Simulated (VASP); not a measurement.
# ZnAg (P4/mmm) in VASP: further runs

Runs on ZnAg. Level: r2SCAN. Tasks: single point.

Everything below comes from runs of VASP 6.6.1. Logs are shortened: lines on timing, memory, paths and dates and some standing lists are left out, and cuts for length are marked.

## Step 1: The cell of the first run

The structure is tetragonal, space group P4/mmm (No. 123). The conventional cell has a = 3.156 Å, b = 3.156 Å, c = 3.093 Å, α = 90.00°, β = 90.00°, γ = 90.00°. Zn (site symmetry 4/mmm) has 8 Ag at 2.72 Å and 6 Zn at 3.09 to 3.16 Å within 3.6 Å. Within 3.6 Å of Ag (site symmetry 4/mmm) lie 8 Zn at 2.72 Å and 6 Ag at 3.09 to 3.16 Å.

## Step 2: Single point, r2SCAN (strain -0.0200 x Voigt [0, 1, 0, 0, 0, 0])

Input file POSCAR:

```
ZnAg
1.0
    3.1560000000      0.0000000000      0.0000000000
    0.0000000000      3.0928800000      0.0000000000
    0.0000000000      0.0000000000      3.1560000000
Zn Ag
1 1
Direct
    0.5000000000      0.5000000000      0.5000000000
    0.0000000000      0.0000000000      0.0000000000
```

Input file INCAR.step1:

```
SYSTEM = ZnAg
ALGO = Normal ; EDIFF = 1E-4
ENCUT = 520 ; GGA = PE
ISMEAR = 0 ; LASPH = .TRUE.
LCHARG = .FALSE. ; LREAL = .FALSE.
LWAVE = .TRUE. ; NBANDS = 18
NELM = 80 ; PREC = Accurate
SIGMA = 0.15
```

Input file INCAR.step2:

```
SYSTEM = ZnAg
ALGO = Normal ; EDIFF = 1E-6
ENCUT = 520 ; ISIF = 2
ISMEAR = 0 ; ISTART = 1
LASPH = .TRUE. ; LCHARG = .TRUE.
LELF = .TRUE. ; LMIXTAU = .TRUE.
LREAL = .FALSE. ; LVHAR = .TRUE.
LWAVE = .FALSE. ; METAGGA = R2SCAN
NBANDS = 18 ; NELM = 80
PREC = Accurate ; SIGMA = 0.15
```

Input file KPOINTS:

```
k-points
0
G
  16 16 16
  0 0 0
```

Potentials or basis: VASP PAW PBE potentials, release 64 (Zn, Ag).

Command:

```
$ cat potpaw_PBE.64/Zn/POTCAR potpaw_PBE.64/Ag/POTCAR > POTCAR
$ cp INCAR.step1 INCAR
$ mpirun -np 1 vasp_std > vasp.out
$ cp INCAR.step2 INCAR
$ mpirun -np 1 vasp_std > vasp.out
```

OUTCAR:

```text
SYSTEM = ZnAg
   EDIFF = 1E-6
   ENCUT = 520
   ISIF = 2
   ISMEAR = 0
   ISTART = 1
   LASPH = .TRUE.
   LREAL = .FALSE.
   METAGGA = R2SCAN
   NELM = 80
   PREC = Accurate

 ion  position               nearest neighbor table
   1  0.500  0.500  0.500-   2 2.72   2 2.72   2 2.72   2 2.72   2 2.72   2 2.72   2 2.72   2 2.72

   2  0.000  0.000  0.000-   1 2.72   1 2.72   1 2.72   1 2.72   1 2.72   1 2.72   1 2.72   1 2.72

  LATTYP: Found a simple tetragonal cell.
 ALAT       =     3.1560000000
 C/A-ratio  =     0.9800000000

  Lattice vectors:

 A1 = (  -3.1560000000,   0.0000000000,   0.0000000000)
 A2 = (   0.0000000000,   0.0000000000,   3.1560000000)
 A3 = (   0.0000000000,   3.0928800000,   0.0000000000)

Analysis of symmetry for initial positions (statically):
=====================================================================
 Subroutine PRICEL returns:
 Original cell was already a primitive cell.

 Routine SETGRP: Setting up the symmetry group for a
 simple tetragonal supercell.

 Subroutine GETGRP returns: Found 16 space group operations
 (whereof 16 operations were pure point group operations)
 out of a pool of 16 trial point group operations.

The static configuration has the point symmetry D_4h.

Analysis of symmetry for dynamics (positions and initial velocities):
=====================================================================
 Subroutine PRICEL returns:
 Original cell was already a primitive cell.

 Routine SETGRP: Setting up the symmetry group for a
 simple tetragonal supercell.

 Subroutine GETGRP returns: Found 16 space group operations
 (whereof 16 operations were pure point group operations)
 out of a pool of 16 trial point group operations.

The dynamic configuration has the point symmetry D_4h.

 Subroutine INISYM returns: Found 16 space group operations
 (whereof 16 operations are pure point group operations),
 and found     1 'primitive' translations

----------------------------------------------------------------------------------------

                                     Primitive cell

  volume of cell :      30.8061

  direct lattice vectors                    reciprocal lattice vectors
     3.156000000  0.000000000  0.000000000     0.316856781  0.000000000  0.000000000
     0.000000000  3.092880000  0.000000000     0.000000000  0.323323246  0.000000000
[... 75 lines left out ...]
 SYSTEM =  ZnAg
   PREC   = accura    normal or accurate (medium, high low for compatibility)
   ISTART =      1    job   : 0-new  1-cont  2-samecut
   ICHARG =      0    charge: 1-file 2-atom 10-const
   ISPIN  =      1    spin polarized calculation?
   LNONCOLLINEAR =      F non collinear calculations
   LSORBIT =      F    spin-orbit coupling
   LASPH  =      T    aspherical Exc in radial PAW
   ENCUT  =  520.0 eV  38.22 Ry    6.18 a.u.   5.87  5.75  5.87*2*pi/ulx,y,z
   NELM   =     80;   NELMIN=  2; NELMDL=  0     # of ELM steps
   EDIFF  = 0.1E-05   stopping-criterion for ELM
   LREAL  =      F    real-space projection
   EDIFFG = 0.1E-04   stopping-criterion for IOM
   NSW    =      0    number of steps for IOM
   IBRION =     -1    ionic relax: 0-MD 1-quasi-New 2-CG
   NFREE  =      0    steps in history (QN), initial steepest desc. (CG)
   ISIF   =      2    stress and relaxation
   ISYM   =      2    0-nonsym 1-usesym 2-fastsym
   POTIM  = 0.5000    time-step for ionic-motion
   TEBEG  =    0.0;   TEEND  =   0.0 temperature during run
   PSTRESS=    0.0 pullay stress
   NELECT =      23.0000    total number of electrons
   NUPDOWN=      -1.0000    fix difference up-down
   EMIN   =  10.00;   EMAX   =-10.00  energy-range for DOS
   EFERMI =   0.00;   METHOD = LEGACY
   ISMEAR =     0;   SIGMA  =   0.15  broadening in eV -4-tet -1-fermi 0-gaus
   EFERMI_NEDOS =   21; number of points for ismear=-14 and -15
   IALGO  =     38    algorithm
   IMIX   =      4    mixing-type and parameters
     AMIX     =   0.40;   BMIX     =  1.00
     AMIX_MAG =   1.60;   BMIX_MAG =  1.00
  volume/ion in A,a.u.               =      15.40       103.94
  Fermi-wavevector in a.u.,A,eV,Ry     =   1.485155  2.806536 30.010168  2.205685
  Thomas-Fermi vector in A             =   2.598602
   LORBIT       =      0    0 simple, 1 ext, 2 COOP (PROOUT), +10 PAW based schemes
   METAGGA = R2SCAN    functional components
   LHFCALC =     F    Hartree Fock is set to
   AEXX    =    0.0000 exact exchange contribution
   IVDW    =     0    specifies the selected vdW correction
   LEPSILON=     F    determine dielectric tensor
   LRPA    =     F    only Hartree local field effects (RPA)
 non-spin polarized calculation
 Gauss-broadening in eV      SIGMA  =   0.15
  energy-cutoff  :      520.00
  volume of cell :       30.81
 maximum number of plane-waves:       852
 NGX is ok and might be reduce to    24
   NGX = 11   NGY = 11   NGZ = 11

 number of electron      22.9999996 magnetization

 Free energy of the ion-electron system (eV)
  ---------------------------------------------------
  ext. energy  EPLUGINS =         0.00000000
  ---------------------------------------------------
  free energy    TOTEN  =       -30.32189087 eV

  energy without entropy =      -30.31577038  energy(sigma->0) =      -30.31883063

 E-fermi :   6.4946     XC(G=0): -13.2036

 val. band max:        6.4744960776   @ k =   0.4375   0.4375   0.3125
 cond. band min:       6.4948097193   @ k =   0.5000   0.2500   0.4375
 fundamental gap:      0.0203136418
 Fermi energy:         6.4946369147

 k-point     1 :       0.0000    0.0000    0.0000
  band No.  band energies     occupation
      1      -3.4871      2.00000
      2      -1.8889      2.00000
      3      -1.8867      2.00000
      4      -1.2531      2.00000
      5      -1.2196      2.00000
      6      -1.2196      2.00000
[... 481 lines left out ...]
      5      -1.1437      2.00000
      6      -1.0872      2.00000
[... 10 lines left out ...]
     17      21.3638      0.00000
     18      22.1148      0.00000

 [... further k-points ...]
[... 5 lines left out ...]
  --------------------------------------------------------------------------------------
  -------------------------------------------------------------------------------------
  Total        0.1665805      0.1811885      0.1665805     -0.0000000      0.0000000      0.0000000
  in kB        8.6635871      9.4233260      8.6635871     -0.0000000      0.0000000      0.0000000
  external PRESSURE =       8.9168334 kB  Pullay stress =       0.0000000 kB

 VOLUME and BASIS-vectors are now :
 -----------------------------------------------------------------------------
  energy-cutoff  :      520.00
  volume of cell :       30.81
      direct lattice vectors                 reciprocal lattice vectors
     3.156000000  0.000000000  0.000000000     0.316856781  0.000000000  0.000000000
     0.000000000  3.092880000  0.000000000     0.000000000  0.323323246  0.000000000
     0.000000000  0.000000000  3.156000000     0.000000000  0.000000000  0.316856781

 POSITION                                       TOTAL-FORCE (eV/Angst)
 -----------------------------------------------------------------------------------
      1.57800      1.54644      1.57800         0.000000      0.000000      0.000000
      0.00000      0.00000      0.00000         0.000000      0.000000      0.000000
 -----------------------------------------------------------------------------------
    total drift:                                0.000000      0.000000     -0.000000

  FREE ENERGIE OF THE ION-ELECTRON SYSTEM (eV)
  ---------------------------------------------------
  free  energy   TOTEN  =       -30.3218908732 eV

  energy  without entropy=      -30.3157703833  energy(sigma->0) =      -30.31883063
```

OUTCAR.step1:

```text
SYSTEM = ZnAg
   EDIFF = 1E-4
   ENCUT = 520
   GGA = PE
   ISMEAR = 0
   LASPH = .TRUE.
   LREAL = .FALSE.
[... 727 lines left out ...]
      1.57800      1.54644      1.57800         0.000000      0.000000      0.000000
      0.00000      0.00000      0.00000         0.000000      0.000000      0.000000
 -----------------------------------------------------------------------------------
    total drift:                                0.000000      0.000000     -0.000000

  FREE ENERGIE OF THE ION-ELECTRON SYSTEM (eV)
  ---------------------------------------------------
  free  energy   TOTEN  =        -3.8967122480 eV

  energy  without entropy=       -3.8902265554  energy(sigma->0) =       -3.89346940
```

OSZICAR.step1:

```text
N       E                     dE             d eps       ncg     rms          rms(c)
DAV:   1     0.126801968975E+03    0.12680E+03   -0.11458E+04 14972   0.166E+03
DAV:   2     0.265942550161E+00   -0.12654E+03   -0.12121E+03 14724   0.308E+02
DAV:   3    -0.432387467586E+01   -0.45898E+01   -0.45626E+01 16038   0.657E+01
DAV:   4    -0.435896315476E+01   -0.35088E-01   -0.35079E-01 15810   0.517E+00
DAV:   5    -0.435932800091E+01   -0.36485E-03   -0.36484E-03 15604   0.546E-01    0.669E+00
DAV:   6    -0.392211677849E+01    0.43721E+00   -0.15313E+00 15376   0.154E+01    0.442E+00
DAV:   7    -0.390509994091E+01    0.17017E-01   -0.24243E-02 18076   0.369E+00    0.247E+00
DAV:   8    -0.389672108306E+01    0.83789E-02   -0.67965E-03 15046   0.887E-01    0.134E-01
DAV:   9    -0.389671224805E+01    0.88350E-05   -0.96934E-05 10082   0.281E-01
   1 F= -.38967122E+01 E0= -.38934694E+01  d E =-.648569E-02
```

Wall time 3.3 min (1 thread of Intel Xeon 6975P-C (Granite Rapids), shared host); peak memory 0.33 GiB.

What came out:

```yaml
Free_energy: -30.3219 eV
Pressure: 0.9 GPa
Band_gap_on_the_k_mesh: zero (an odd number of electrons rules out a gap without spin polarisation)
```

Caveat: the cell differs from its parent crystal (strain -0.0200 x Voigt [0, 1, 0, 0, 0, 0]); the PAW data sets were made with another functional, which shifts forces and pressure a little.

## Step 3: Single point, r2SCAN (strain -0.0100 x Voigt [0, 1, 0, 0, 0, 0])

Changes to POSCAR since step 2:

```diff
@@ -3,3 +3,3 @@
     3.1560000000      0.0000000000      0.0000000000
-    0.0000000000      3.0928800000      0.0000000000
+    0.0000000000      3.1244400000      0.0000000000
     0.0000000000      0.0000000000      3.1560000000
```

Input file INCAR.step1:

```
  ALGO = Normal
  EDIFF = 1E-4
  ENCUT = 520
  GGA = PE
  ISMEAR = 0
  LASPH = True
  LCHARG = False
  LREAL = False
  LWAVE = True
  NBANDS = 18
  NELM = 100
  PREC = Accurate
  SIGMA = 0.15
```

Input file INCAR.step2:

```
  ALGO = Normal
  EDIFF = 1E-7
  ENCUT = 520
  ISIF = 2
  ISMEAR = 0
  ISTART = 1
  LASPH = True
  LCHARG = True
  LELF = True
  LMIXTAU = True
  LREAL = False
  LVHAR = True
  LWAVE = False
  METAGGA = R2SCAN
  NBANDS = 18
  NELM = 100
  PREC = Accurate
  SIGMA = 0.15
```

Input file KPOINTS:

```
k-points
0
Gamma
  16 16 16
```

Potentials or basis: VASP PAW PBE potentials, release 64 (Zn, Ag).

Command:

```
$ cat potpaw_PBE.64/Zn/POTCAR potpaw_PBE.64/Ag/POTCAR > POTCAR
$ cp INCAR.step1 INCAR
$ mpirun -np 1 vasp_std > vasp.out
$ cp INCAR.step2 INCAR
$ mpirun -np 1 vasp_std > vasp.out
```

OUTCAR:

```text
EDIFF = 1E-7
   ENCUT = 520
   ISIF = 2
   ISMEAR = 0
   ISTART = 1
   LASPH = True
   LREAL = False
   METAGGA = R2SCAN
   NELM = 100
   PREC = Accurate

 ion  position               nearest neighbor table
   1  0.500  0.500  0.500-   2 2.72   2 2.72   2 2.72   2 2.72   2 2.72   2 2.72   2 2.72   2 2.72

   2  0.000  0.000  0.000-   1 2.72   1 2.72   1 2.72   1 2.72   1 2.72   1 2.72   1 2.72   1 2.72

  LATTYP: Found a simple tetragonal cell.
 ALAT       =     3.1560000000
 C/A-ratio  =     0.9900000000

  Lattice vectors:

 A1 = (  -3.1560000000,   0.0000000000,   0.0000000000)
 A2 = (   0.0000000000,   0.0000000000,   3.1560000000)
 A3 = (   0.0000000000,   3.1244400000,   0.0000000000)

Analysis of symmetry for initial positions (statically):
=====================================================================
 Subroutine PRICEL returns:
 Original cell was already a primitive cell.

 Routine SETGRP: Setting up the symmetry group for a
 simple tetragonal supercell.

 Subroutine GETGRP returns: Found 16 space group operations
 (whereof 16 operations were pure point group operations)
 out of a pool of 16 trial point group operations.

The static configuration has the point symmetry D_4h.

Analysis of symmetry for dynamics (positions and initial velocities):
=====================================================================
 Subroutine PRICEL returns:
 Original cell was already a primitive cell.

 Routine SETGRP: Setting up the symmetry group for a
 simple tetragonal supercell.

 Subroutine GETGRP returns: Found 16 space group operations
 (whereof 16 operations were pure point group operations)
 out of a pool of 16 trial point group operations.

The dynamic configuration has the point symmetry D_4h.

 Subroutine INISYM returns: Found 16 space group operations
 (whereof 16 operations are pure point group operations),
 and found     1 'primitive' translations

[... 108 lines left out ...]
   EFERMI =   0.00;   METHOD = LEGACY
   ISMEAR =     0;   SIGMA  =   0.15  broadening in eV -4-tet -1-fermi 0-gaus
   EFERMI_NEDOS =   21; number of points for ismear=-14 and -15
   IALGO  =     38    algorithm
   IMIX   =      4    mixing-type and parameters
     AMIX     =   0.40;   BMIX     =  1.00
     AMIX_MAG =   1.60;   BMIX_MAG =  1.00
  volume/ion in A,a.u.               =      15.56       105.01
  Fermi-wavevector in a.u.,A,eV,Ry     =   1.480137  2.797054 29.807738  2.190807
  Thomas-Fermi vector in A             =   2.594209
   LORBIT       =      0    0 simple, 1 ext, 2 COOP (PROOUT), +10 PAW based schemes
   METAGGA = R2SCAN    functional components
   LHFCALC =     F    Hartree Fock is set to
   AEXX    =    0.0000 exact exchange contribution
   IVDW    =     0    specifies the selected vdW correction
   LEPSILON=     F    determine dielectric tensor
   LRPA    =     F    only Hartree local field effects (RPA)
 non-spin polarized calculation
 Gauss-broadening in eV      SIGMA  =   0.15
  energy-cutoff  :      520.00
  volume of cell :       31.12
 maximum number of plane-waves:       868
 NGX is ok and might be reduce to    24
   NGX = 11   NGY = 11   NGZ = 11

 number of electron      23.0000005 magnetization

 Free energy of the ion-electron system (eV)
  ---------------------------------------------------
  ext. energy  EPLUGINS =         0.00000000
  ---------------------------------------------------
  free energy    TOTEN  =       -30.32243161 eV

  energy without entropy =      -30.31591566  energy(sigma->0) =      -30.31917364

 E-fermi :   6.3757     XC(G=0): -13.1365

 val. band max:        6.3755359074   @ k =   0.3750   0.2500   0.1875
 cond. band min:       6.3851824164   @ k =   0.5000   0.3125   0.3750
 fundamental gap:      0.0096465090
 Fermi energy:         6.3756886369

 k-point     1 :       0.0000    0.0000    0.0000
  band No.  band energies     occupation
      1      -3.5171      2.00000
      2      -1.9587      2.00000
      3      -1.9579      2.00000
      4      -1.3328      2.00000
      5      -1.3168      2.00000
      6      -1.3168      2.00000
[... 481 lines left out ...]
      5      -1.2391      2.00000
      6      -1.1712      2.00000
[... 10 lines left out ...]
     17      20.9522      0.00000
     18      22.0375      0.00000

 [... further k-points ...]
[... 5 lines left out ...]
  --------------------------------------------------------------------------------------
  -------------------------------------------------------------------------------------
  Total       -0.0461066     -0.0510246     -0.0461066      0.0000000      0.0000000      0.0000000
  in kB       -2.3737091     -2.6269005     -2.3737091      0.0000000      0.0000000      0.0000000
  external PRESSURE =      -2.4581062 kB  Pullay stress =       0.0000000 kB

 VOLUME and BASIS-vectors are now :
 -----------------------------------------------------------------------------
  energy-cutoff  :      520.00
  volume of cell :       31.12
      direct lattice vectors                 reciprocal lattice vectors
     3.156000000  0.000000000  0.000000000     0.316856781  0.000000000  0.000000000
     0.000000000  3.124440000  0.000000000     0.000000000  0.320057354  0.000000000
     0.000000000  0.000000000  3.156000000     0.000000000  0.000000000  0.316856781

 POSITION                                       TOTAL-FORCE (eV/Angst)
 -----------------------------------------------------------------------------------
      1.57800      1.56222      1.57800         0.000000      0.000000      0.000000
      0.00000      0.00000      0.00000         0.000000      0.000000      0.000000
 -----------------------------------------------------------------------------------
    total drift:                                0.000000      0.000000     -0.000000

  FREE ENERGIE OF THE ION-ELECTRON SYSTEM (eV)
  ---------------------------------------------------
  free  energy   TOTEN  =       -30.3224316150 eV

  energy  without entropy=      -30.3159156616  energy(sigma->0) =      -30.31917364
```

OSZICAR.step1:

```text
N       E                     dE             d eps       ncg     rms          rms(c)
DAV:   1     0.126585421273E+03    0.12659E+03   -0.11401E+04 15054   0.166E+03
DAV:   2     0.287396165879E+00   -0.12630E+03   -0.12096E+03 14708   0.307E+02
DAV:   3    -0.432496354261E+01   -0.46124E+01   -0.45858E+01 16048   0.661E+01
DAV:   4    -0.436039588609E+01   -0.35432E-01   -0.35422E-01 15890   0.517E+00
DAV:   5    -0.436076954496E+01   -0.37366E-03   -0.37365E-03 15546   0.552E-01    0.653E+00
DAV:   6    -0.393009382151E+01    0.43068E+00   -0.15230E+00 15408   0.153E+01    0.434E+00
DAV:   7    -0.391360677012E+01    0.16487E-01   -0.24090E-02 17952   0.360E+00    0.243E+00
DAV:   8    -0.390541327662E+01    0.81935E-02   -0.67657E-03 15158   0.878E-01    0.131E-01
DAV:   9    -0.390540866397E+01    0.46126E-05   -0.10307E-04  9976   0.257E-01
   1 F= -.39054087E+01 E0= -.39020080E+01  d E =-.680126E-02
```

Run time: 3 min. Hardware: 1 thread of Intel Xeon 6975P-C (Granite Rapids), shared host; peak memory 0.34 GiB.

What came out:

* Free energy: -30.3224 eV
* Pressure: -0.2 GPa
* Band gap on the k mesh: zero (an odd number of electrons rules out a gap without spin polarisation)

Caveat: the cell differs from its parent crystal (strain -0.0100 x Voigt [0, 1, 0, 0, 0, 0]); the PAW data sets were made with another functional, which shifts forces and pressure a little.

(Part 1 of 2 ends here.)

The gap in the log of VASP goes by the Fermi energy; the results here count the filled bands.